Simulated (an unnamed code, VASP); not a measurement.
# Ge (Germanium) in two plane-wave programs

Wanted: the spread between two codes on one cell, functional and k mesh. The cell is taken from a series of runs on this material, whose earlier steps may have relaxed, scaled, displaced or heated it; both programs get it as it stands.

Program: the unnamed code. Level of theory: plane waves, with VASP 6.6.1 beside it; r2SCAN, spin-orbit coupling. Results are calculated unless marked as measured.

### Step 1. Starting point

Symmetry: Fd-3m, No. 227, cubic system. Conventional cell: a = 5.671 Å, b = 5.671 Å, c = 5.671 Å, α = 90.00°, β = 90.00°, γ = 90.00°. Nearest to Ge lie 4 Ge at 2.46 Å.

### Step 2. The unnamed code: single point, r2SCAN, spin-orbit coupling, pair 1

The unnamed code runs on its PAW fully relativistic soft_1 files.

With cell and atoms fixed, the geometry can't cause a difference; cores, projectors, grids and the points listed under the comparison can.

input.yaml

```yaml
crystal:
  lattice:
    - [0.0, 2.8356555598, 2.8356555598]
    - [2.8356555598, 0.0, 2.8356555598]
    - [2.8356555598, 2.8356555598, 0.0]
  atoms:
    - { symbol: Ge, position: [0.5, 0.5, 0.5] }
    - { symbol: Ge, position: [0.75, 0.75, 0.75] }
kpoints:
  mp_grid: { grid: [8, 8, 8] }
hamiltonian:
  xc: r2scan
  pseudopotentials: { kind: paw_fr, paw: { folder: soft_1 } }
scf:
  occupations: { method: gaussian, width: 0.02 }
output:
  forces: true
  stress: true
  eigenvalues: true
magnetization:
  noncollinear: true
  spin_orbit: true
```

Started as:

```
$ dft run input.yaml --threads 4 --pin off --max-ram 9216MiB --backend cpu --events-out ev --progress --plain --runs-dir out
```

Numbers of over 12 decimals in the logs are rounded to 6 here.

The log of the run:

```text
Engine: dft, x86_64-unknown-linux-gnu
Pseudopotentials: kind: paw_fr
Pseudopotential: Ge, paw, valence charge 14, recommended cutoff 500 eV (meta_gga), soft_1/Ge.paw
Functional definition: r2SCAN
  parameter k0 = 0.174
  parameter k1 = 0.065
  parameter a1 = 4.9479
  exchange = r2scan_x(k0 = k0, k1 = k1, a1 = a1)
  correlation = r2scan_c
non-collinear run that drives no moment, with spin-orbit: no starting moment large enough to seed its density (crystal.atoms[].spin), no starting occupations that ask for one, no magnetisation constraint and no magnetic field, so the semilocal B_xc is pinned to zero
Crystal: 2 atoms, lattice volume = 45.603 Å³
Basis set: ecut = 500 eV, 1139 PW (Γ), exchange–correlation on 120×120×120 points (64 copies of the dense FFT grid, shifted against one another)
Bands: 36, of which v1, the nominal top of the filled ones, is band 28 counted from 1 (27 counted from 0)
Symmetry: 48 space group operations + 48 with time reversal
Magnetic group: BNS 227.129 (UNI 1631), of the structure as read, at distance tolerance 3.6e-5 Å
k-points: 29 of 512
Projection manifold: j_resolved (fully-relativistic pseudo-atomic orbitals)
Non-local potential: Ge, projectors of the file, resolved by j, l = 0: 2, l = 1: 4, l = 2: 6, l = 3: 2
PAW form: soft (Blöchl's): semilocal exchange-correlation on the pseudo side does not see the compensation charge
PAW frozen core: Ge, regenerated for the run's functional (the file was generated under x = pbe(κ = 0.804, μ = 0.219515), c = pbe(β = 0.066725))
PAW one-centre angular grid: Ge, 590 points (default); XC on 261 of its mesh's 2687 points in the sphere
Initial density: superposition of atomic densities (chi_scale 0.1, normalization cell)
Initial wavefunctions: pseudopotential atomic-orbital guess
Functional: x = r2scan, c = r2scan; τ floored in thin density (d = 2e-4 eV/Å³)
iter 1 solved again at ethr=1.71e-3 eV; its pass at ethr=3.10e-3 eV (dr2=4.78e-1 eV) is discarded
SCF iter   1: F=—  HF=-8600.286821 eV  |F-HF|=—  |Δ(HF+E_count)|=         —  Δρ=3.75e-2  dr2=4.82e-1  dr2_τ=1.13e-3  dr2_m=0.00e0 (ungated)  ethr=1.71e-3  |M|=0.00e0 ∫|m|=0.00e0 μB  |m|>n=0.0e0 m-floor=0.0e0 τ_xc=0.0e0  β_m=0.30  ⟨swp⟩=1.1  Hψ=3197  notcnv=0
preconditioner: auto → none  [insulator: Δε(μ)=0.264 eV  Ē_g=24.318 eV  σ=0.020 eV  W_gap=0.59  n_scr=14 (ndim 8)  ℏωp=29.1 eV  f_vac=0.000  D(μ)=0.30/eV (n_scr^D=0)  ε∞_Penn≈2.4]
SCF iter   2: F=—  HF=-8600.307035 eV  |F-HF|=—  |Δ(HF+E_count)|=   2.02e-2  Δρ=2.65e-2  dr2=2.18e-1  dr2_τ=3.27e-4  dr2_m=0.00e0 (ungated)  ethr=1.71e-3  |M|=0.00e0 ∫|m|=0.00e0 μB  |m|>n=0.0e0 m-floor=0.0e0 τ_xc=0.0e0  β_m=0.61  ⟨swp⟩=2.0  Hψ=635  notcnv=0
SCF iter   3: F=—  HF=-8600.357142 eV  |F-HF|=—  |Δ(HF+E_count)|=   5.01e-2  Δρ=2.68e-3  dr2=1.57e-3  dr2_τ=8.48e-6  dr2_m=0.00e0 (ungated)  ethr=7.77e-4  |M|=0.00e0 ∫|m|=0.00e0 μB  |m|>n=0.0e0 m-floor=0.0e0 τ_xc=0.0e0  β_m=0.57  ⟨swp⟩=2.6  Hψ=680  notcnv=0
SCF iter   4: F=—  HF=-8600.356732 eV  |F-HF|=—  |Δ(HF+E_count)|=   4.09e-4  Δρ=5.50e-4  dr2=5.52e-5  dr2_τ=2.53e-7  dr2_m=0.00e0 (ungated)  ethr=5.61e-6  |M|=0.00e0 ∫|m|=0.00e0 μB  |m|>n=0.0e0 m-floor=0.0e0 τ_xc=0.0e0  β_m=0.60  ⟨swp⟩=2.1  Hψ=1047  notcnv=0
SCF iter   5: F=—  HF=-8600.356763 eV  |F-HF|=—  |Δ(HF+E_count)|=   3.05e-5  Δρ=1.92e-4  dr2=6.03e-6  dr2_τ=3.66e-8  dr2_m=0.00e0 (ungated)  ethr=1.97e-7  |M|=0.00e0 ∫|m|=0.00e0 μB  |m|>n=0.0e0 m-floor=0.0e0 τ_xc=0.0e0  β_m=0.78  ⟨swp⟩=2.0  Hψ=862  notcnv=0
SCF iter   6: F=-8600.356767 eV  HF=-8600.356767 eV  |F-HF|=4.39e-9  |Δ(HF+E_count)|=   4.42e-6  Δρ=5.95e-6  dr2=9.47e-9  dr2_τ=4.07e-11  dr2_m=0.00e0 (ungated)  ethr=3.57e-10  |M|=0.00e0 ∫|m|=0.00e0 μB  |m|>n=0.0e0 m-floor=0.0e0 τ_xc=0.0e0  ⟨swp⟩=4.0  Hψ=2365  notcnv=0
SCF 1 converged in 6 iterations: F = -8600.356767 eV  dr2 = 9.47e-9
  greatest PAW one-centre occupation: 0.997 electrons in one spin orbital (limit 2), on the Ge atom at site 1 (counted from 0), in its partial waves of l = 2
SCF converged after 6 iterations
Magnetization: |M| = 0.0000 μB,  M = (+0.0000, +0.0000, +0.0000) μB
Absolute magnetization: 0.0000 μB (∫|m|)
  site 0: m = (+0.0000, +0.0000, +0.0000) μB, |m| = 0.0000 μB  (R = 1.01 Å)
  site 1: m = (+0.0000, +0.0000, +0.0000) μB, |m| = 0.0000 μB  (R = 1.01 Å)
Free energy (F): -8600.356767 eV
Harris-Foulkes:  -8600.356767 eV  (|F-HF|=4.39e-9)
Internal energy: -8600.356767 eV  (E = F + TS)
E sigma→0 (E₀):  -8600.356767 eV
Fermi energy:    8.487133 eV
--- Per-component energies (eV) ---
  E_band       = -321.127144
  E_kinetic    = 184.902749
  E_local      = -4512.907516  (includes V_loc(G=0)·N_el)
  E_nonlocal   = 437.196193
  E_hartree    = 2152.803343
  E_xc         = -131.719396
  E_vxc        = -136.626397  (∫ρ·V_xc dr)
  E_paw        = -4047.749843  (= ΣΔE_a)
  E_vpaw       = -606.445094  (= ΣTr[D̂ρ^β])
  E_aug_tail   = -0.000008  (compensation charges beyond the density's cutoff)
  E_vtau       = 7.154486  (kinetic-family band-sum trace: ∫τ·v_τ [+ j·A + Jᵃ·Aᵃ] dr)
  E_ewald      = -2680.742455
  E_core_change = -2.139835  (= ΣΔE_core)
  E_smearing   = -0.000000  (= −TS)
  E_closure    = -0.000000  (closes the sum)
  Σ components = -8600.356767   (vs F -8600.356767, Δ=0.00e0)
--- Forces (eV/Å), atoms counted from 1 ---
  atom   1  Ge    -0.00000000    -0.00000000     0.00000000
  atom   2  Ge     0.00000000     0.00000000     0.00000000
  max |Σ_I F_I| component: 9.25e-18 eV/Å
--- Stress (GPa, compression-positive) ---
        0.001826      -0.000000       0.000000
        0.000000       0.001826       0.000000
        0.000000       0.000000       0.001826
  P = ⅓ Tr σ = 0.0018 GPa (0.018 kbar)
--- Band table (eV; the first three rows and the last of 29) ---
  k-point 0: bands = [... 24 lower, 8.3460, 8.3460, 8.3460, 8.3460, 8.6273, 8.6273, 10.8360, 10.8360, ... 4 higher]
  k-point 1: bands = [... 24 lower, 7.8090, 7.8090, 7.9951, 7.9951, 9.5470, 9.5470, 11.3729, 11.3729, ... 4 higher]
  k-point 2: bands = [... 24 lower, 7.2375, 7.2375, 7.4202, 7.4202, 9.1835, 9.1835, 12.0461, 12.0461, ... 4 higher]
  k-point 28: bands = [... 24 lower, 4.1961, 4.1961, 4.2702, 4.2702, 12.8524, 12.8524, 12.9853, 12.9853, ... 4 higher]
```

Run time: 24 s. Hardware: 4 threads of Intel Xeon at 2.50GHz (Skylake/Cascade Lake), shared host; peak memory 0.64 GiB.

Reading the cycles: dr2 is the Hartree energy of the density residual (eV), the measure of convergence; HF is the Harris–Foulkes estimate of the energy, which meets the free energy F at convergence.

The run ends at a pressure of 0.00 GPa.

### Step 3. VASP: single point, r2SCAN, spin-orbit coupling, pair 1

The same cell, functional, mesh and smearing now go to VASP, with its own data sets.

Lines of VASP's logs that name or quote its potential files are left out.

INCAR

```
SYSTEM = Ge
PREC = Accurate
ENCUT = 550
EDIFF = 1E-06
NELM = 200
ISMEAR = 0
SIGMA = 0.02
LREAL = .FALSE.
ALGO = Normal
METAGGA = R2SCAN
LASPH = .TRUE.
LNONCOLLINEAR = .TRUE.
MAGMOM = 0 0 0 0 0 0
NBANDS = 40
GGA_COMPAT = .FALSE.
LSORBIT = .TRUE.
LORBIT = 11
LWAVE = .FALSE.
LCHARG = .FALSE.
ISIF = 2
EFERMI = MIDGAP
LMIXTAU = .TRUE.
KPAR = 2
```

POSCAR

```
Ge
1.0
    0.0000000000      2.8356555598      2.8356555598
    2.8356555598      0.0000000000      2.8356555598
    2.8356555598      2.8356555598      0.0000000000
Ge
2
Direct
    0.5000000000      0.5000000000      0.5000000000
    0.7500000000      0.7500000000      0.7500000000
```

KPOINTS

```
Automatic mesh
0
Gamma
8 8 8
0 0 0
```

PAW data sets: Ge_d (PBE family, release 64).

Started as:

```
$ mpirun -np 2 vasp_ncl
```

The log of the run:

```text
[banner, memory and clock lines left out]
running    2 mpi-ranks, on    1 nodes
 distrk:  each k-point on    1 cores,    2 groups
 distr:  one band on    1 cores,    1 groups

 POSCAR found type information on POSCAR Ge
 POSCAR found :  1 types and       2 ions
|                                                                             |
|               ----> ADVICE to this user running VASP <----                  |
|                                                                             |
|     You enforced a specific xc type in the INCAR file but a different       |
|     [... a line on the potential file left out ...]
|     I HOPE YOU KNOW WHAT YOU ARE DOING!                                     |
|                                                                             |

 LDA part: xc-table for (None), standard interpolation
 POSCAR, INCAR and KPOINTS ok, starting setup
 FFT: planning ... GRIDC
 FFT: planning ... GRID_SOFT
 FFT: planning ... GRID
 WAVECAR not read
 entering main loop
       N       E                     dE             d eps       ncg     rms          rms(c)
DAV:   1     0.258592811060E+03    0.25859E+03   -0.14349E+04  2912   0.412E+03
DAV:   2     0.212949674091E+02   -0.23730E+03   -0.22734E+03  2320   0.925E+02
DAV:   3    -0.272264160527E+02   -0.48521E+02   -0.47923E+02  2552   0.212E+02
DAV:   4    -0.303754535845E+02   -0.31490E+01   -0.31433E+01  2680   0.619E+01
DAV:   5    -0.304458900129E+02   -0.70436E-01   -0.70430E-01  2552   0.106E+01    0.336E+00
DAV:   6    -0.277589072313E+02    0.26870E+01   -0.36391E-01  2632   0.107E+01    0.195E+00
DAV:   7    -0.276223200193E+02    0.13659E+00   -0.28636E-01  3016   0.855E+00    0.412E-01
DAV:   8    -0.277591766508E+02   -0.13686E+00   -0.11225E-01  2568   0.492E+00    0.126E-01
DAV:   9    -0.277526302429E+02    0.65464E-02   -0.75139E-03  2432   0.100E+00    0.101E-01
DAV:  10    -0.277076753560E+02    0.44955E-01   -0.22748E-02  2376   0.181E+00    0.629E-02
DAV:  11    -0.277532138170E+02   -0.45538E-01   -0.15126E-02  2320   0.821E-01    0.266E-02
DAV:  12    -0.277536332423E+02   -0.41943E-03   -0.25164E-04  2608   0.179E-01    0.172E-02
DAV:  13    -0.277537494499E+02   -0.11621E-03   -0.60639E-05  2640   0.960E-02    0.715E-03
DAV:  14    -0.277537350261E+02    0.14424E-04   -0.20121E-05  2544   0.623E-02    0.258E-03
DAV:  15    -0.277537419454E+02   -0.69193E-05   -0.18978E-06  2104   0.136E-02    0.206E-03
DAV:  16    -0.277537566951E+02   -0.14750E-04   -0.16707E-06  2016   0.129E-02    0.931E-04
DAV:  17    -0.277537600038E+02   -0.33087E-05   -0.87135E-07  1920   0.902E-03    0.477E-04
DAV:  18    -0.277537597121E+02    0.29165E-06   -0.41764E-08  1544   0.301E-03
   1 F= -.27753760E+02 E0= -.27753760E+02  d E =-.977985E-20  mag=    -0.0000    -0.0000    -0.0000
```

From OUTCAR (step 3):

```text
ion  position               nearest neighbor table
   1  0.500  0.500  0.500-   2 2.46   2 2.46   2 2.46   2 2.46
   2  0.750  0.750  0.750-   1 2.46   1 2.46   1 2.46   1 2.46

  LATTYP: Found a face centered cubic cell.
 ALAT       =     5.6713111196

 Subroutine GETGRP returns: Found 48 space group operations
 (whereof 24 operations were pure point group operations)

The static configuration has the point symmetry T_d .
 The point group associated with its full space group is O_h .

 Found     29 irreducible k-points:

   k-points           NKPTS =     29   k-points in BZ     NKDIM =     29   number of bands    NBANDS=     40

   dimension x,y,z NGX =    32 NGY =   32 NGZ =   32
   dimension x,y,z NGXF=    64 NGYF=   64 NGZF=   64

   ENCUT  =  550.0 eV  40.42 Ry    6.36 a.u.   7.67  7.67  7.67*2*pi/ulx,y,z

   NELECT =      28.0000    total number of electrons

 k-points in reciprocal lattice and weights: Automatic mesh
   0.00000000  0.00000000  0.00000000       0.002
   0.12500000  0.00000000  0.00000000       0.016
   0.25000000  0.00000000  0.00000000       0.016
   0.37500000  0.00000000  0.00000000       0.016
   0.50000000  0.00000000  0.00000000       0.008
   0.12500000  0.12500000  0.00000000       0.012
   0.25000000  0.12500000  0.00000000       0.047
   0.37500000  0.12500000  0.00000000       0.047
   0.50000000  0.12500000  0.00000000       0.047
[...]
-0.37500000  0.50000000  0.12500000       0.023
  -0.25000000  0.50000000  0.25000000       0.012

 average (electrostatic) potential at core
       1 -79.5073       2 -79.5073

 E-fermi :   4.9481

 k-point     1 :       0.0000    0.0000    0.0000
  band No.  band energies     occupation
    ...
     24       4.5396      1.00000
     25       4.8273      1.00000
     26       4.8273      1.00000
     27       4.8274      1.00000
     28       4.8274      1.00000
     29       5.0688      0.00000
     30       5.0688      0.00000
     31       7.3025      0.00000
     32       7.3025      0.00000
     33       7.5115      0.00000
    ...

 k-point     2 :       0.1250    0.0000    0.0000
  band No.  band energies     occupation
    ...
     24       2.3778      1.00000
     25       4.2887      1.00000
     26       4.2887      1.00000
     27       4.4751      1.00000
     28       4.4751      1.00000
     29       6.0011      0.00000
     30       6.0011      0.00000
     31       7.8405      0.00000
     32       7.8405      0.00000
     33       7.9827      0.00000
    ...

 k-point     3 :       0.2500    0.0000    0.0000
  band No.  band energies     occupation
    ...
     24      -0.0952      1.00000
     25       3.7163      1.00000
     26       3.7163      1.00000
     27       3.8991      1.00000
     28       3.8991      1.00000
     29       5.6398      0.00000
     30       5.6398      0.00000
     31       8.5148      0.00000
     32       8.5148      0.00000
     33       8.6483      0.00000
    ...

  Total        0.0498616      0.0498616      0.0498616     -0.0000000      0.0000000     -0.0000000
  in kB        1.7518063      1.7518063      1.7518063     -0.0000000      0.0000000     -0.0000000
  external PRESSURE =       1.7518063 kB  Pullay stress =       0.0000000 kB

  energy-cutoff  :      550.00
  volume of cell :       45.60
      direct lattice vectors                 reciprocal lattice vectors
     0.000000000  2.835655560  2.835655560    -0.176326070  0.176326070  0.176326070
     2.835655560  0.000000000  2.835655560     0.176326070 -0.176326070  0.176326070
     2.835655560  2.835655560  0.000000000     0.176326070  0.176326070 -0.176326070

 POSITION                                       TOTAL-FORCE (eV/Angst)
 -----------------------------------------------------------------------------------
      2.83566      2.83566      2.83566        -0.000000     -0.000000     -0.000000
      4.25348      4.25348      4.25348         0.000000      0.000000      0.000000
 -----------------------------------------------------------------------------------
    total drift:                               -0.000000     -0.000000     -0.000000

  FREE ENERGIE OF THE ION-ELECTRON SYSTEM (eV)
  ---------------------------------------------------
  free  energy   TOTEN  =       -27.7537597121 eV

  energy  without entropy=      -27.7537597121  energy(sigma->0) =      -27.75375971

 Spin-Orbit-Coupling matrix elements
 Ion:    1  E_soc:     -0.0173111
 Ion:    2  E_soc:     -0.0173111

 total charge
# of ion       s       p       d       tot
------------------------------------------
    1        1.102   1.287  10.022  12.411
    2        1.102   1.287  10.022  12.411
--------------------------------------------------
tot          2.204   2.574  20.043  24.821

 magnetization (x)
# of ion       s       p       d       tot
------------------------------------------
    1        0.000  -0.000   0.000  -0.000
    2       -0.000  -0.000  -0.000  -0.000
--------------------------------------------------
tot         -0.000  -0.000  -0.000  -0.000

 magnetization (y)
# of ion       s       p       d       tot
------------------------------------------
    1        0.000  -0.000   0.000  -0.000
    2        0.000  -0.000   0.000  -0.000
--------------------------------------------------
tot          0.000  -0.000   0.000  -0.000

 magnetization (z)
# of ion       s       p       d       tot
------------------------------------------
    1        0.000  -0.000   0.000  -0.000
    2       -0.000   0.000   0.000   0.000
--------------------------------------------------
tot          0.000  -0.000   0.000  -0.000

[... 3 further parts left out ...]
```

The gap is read on the k-mesh alone, so it is an upper bound where the band edges lie off the mesh.

### Step 4. Side by side

Known differences besides the potentials themselves: spin-orbit coupling enters by fully relativistic files in the unnamed code and inside the spheres in VASP; VASP keeps PBE cores, the unnamed code makes them for the functional; the cutoff is 500 eV in the unnamed code and 550 eV in VASP. Total energies have different zeros and are not compared.

Compared:

```csv
quantity,unnamed code,VASP,difference
pressure (GPa),0.00,0.18,-0.17
gap on the k mesh (eV),0.281,0.241,+0.040
```

A gap on the mesh is an upper bound, since the band edges may lie between its points.

### Step 5. The unnamed code: single point, r2SCAN, spin-orbit coupling, pair 2

With cell and atoms fixed, the geometry can't cause a difference; cores, projectors, grids and the points listed under the comparison can. The cell compared in this pair holds 44.40 Å³, against 45.60 Å³ for the pair before.

The cell is taken from a series of runs on this material, whose earlier steps may have relaxed, scaled, displaced or heated it; both programs get it as it stands.

input.yaml, the sections that differ from step 2:

```yaml
crystal:
  lattice:
    - [0.0, 2.7789424486, 2.8748217165]
    - [2.7789424486, 0.0, 2.8748217165]
    - [2.7789424486, 2.7789424486, 0.0]
  atoms:
    - { symbol: Ge, position: [0.5, 0.5, 0.5] }
    - { symbol: Ge, position: [0.75, 0.75, 0.75] }
# kpoints, hamiltonian, scf, output, magnetization: as in step 2
```

Started as:

```
$ dft run input.yaml --threads 4 --pin off --max-ram 9216MiB --backend cpu --events-out ev --progress --plain --runs-dir out
```

The log of the run:

```text
[...]
Crystal: 2 atoms, lattice volume = 44.402 Å³
Basis set: ecut = 500 eV, 1131 PW (Γ), exchange–correlation on 120×120×120 points (64 copies of the dense FFT grid, shifted against one another)
Bands: 36, of which v1, the nominal top of the filled ones, is band 28 counted from 1 (27 counted from 0)
[...]
k-point 0: bands = [... 24 lower, 8.6810, 8.6810, 8.8039, 8.8039, 9.2351, 9.2351, 11.1844, 11.1844, ... 4 higher]
  k-point 1: bands = [... 24 lower, 8.1093, 8.1093, 8.3919, 8.3919, 10.0340, 10.0340, 11.7416, 11.7416, ... 4 higher]
  k-point 2: bands = [... 24 lower, 7.4978, 7.4978, 7.8213, 7.8213, 9.6269, 9.6269, 12.4394, 12.4394, ... 4 higher]
  k-point 58: bands = [... 24 lower, 5.4850, 5.4850, 5.4850, 5.4850, 9.7750, 9.7750, 9.7750, 9.7750, ... 4 higher]
[key lines of the parts left out:]
SCF converged after 6 iterations
Magnetization: |M| = 0.0000 μB,  M = (+0.0000, +0.0000, +0.0000) μB
Free energy (F): -8600.339857 eV
Fermi energy:    8.959944 eV
P = ⅓ Tr σ = 2.0404 GPa (20.404 kbar)
```

Elapsed: 29 s, on 4 threads of Intel Xeon at 2.50GHz (Skylake/Cascade Lake), shared host; peak memory 0.7 GiB.

The run ends at a pressure of 2.04 GPa.

[end of part 1 of 2]

[Lines on the potential files, build, host, timing and source positions are cut from VASP's logs without a mark.]

[Logs are printed without paths, hosts, clocks, repeated set-up lines and the standing remarks that a program may print on its own settings, such as how far it seeks lower states.]

[Hosts, paths, dates, database ids (printed as entryN), source tags and the programs' standing remarks are cut or masked in the printed files.]

[VASP runs that did not converge can be left out without a line of their own.]
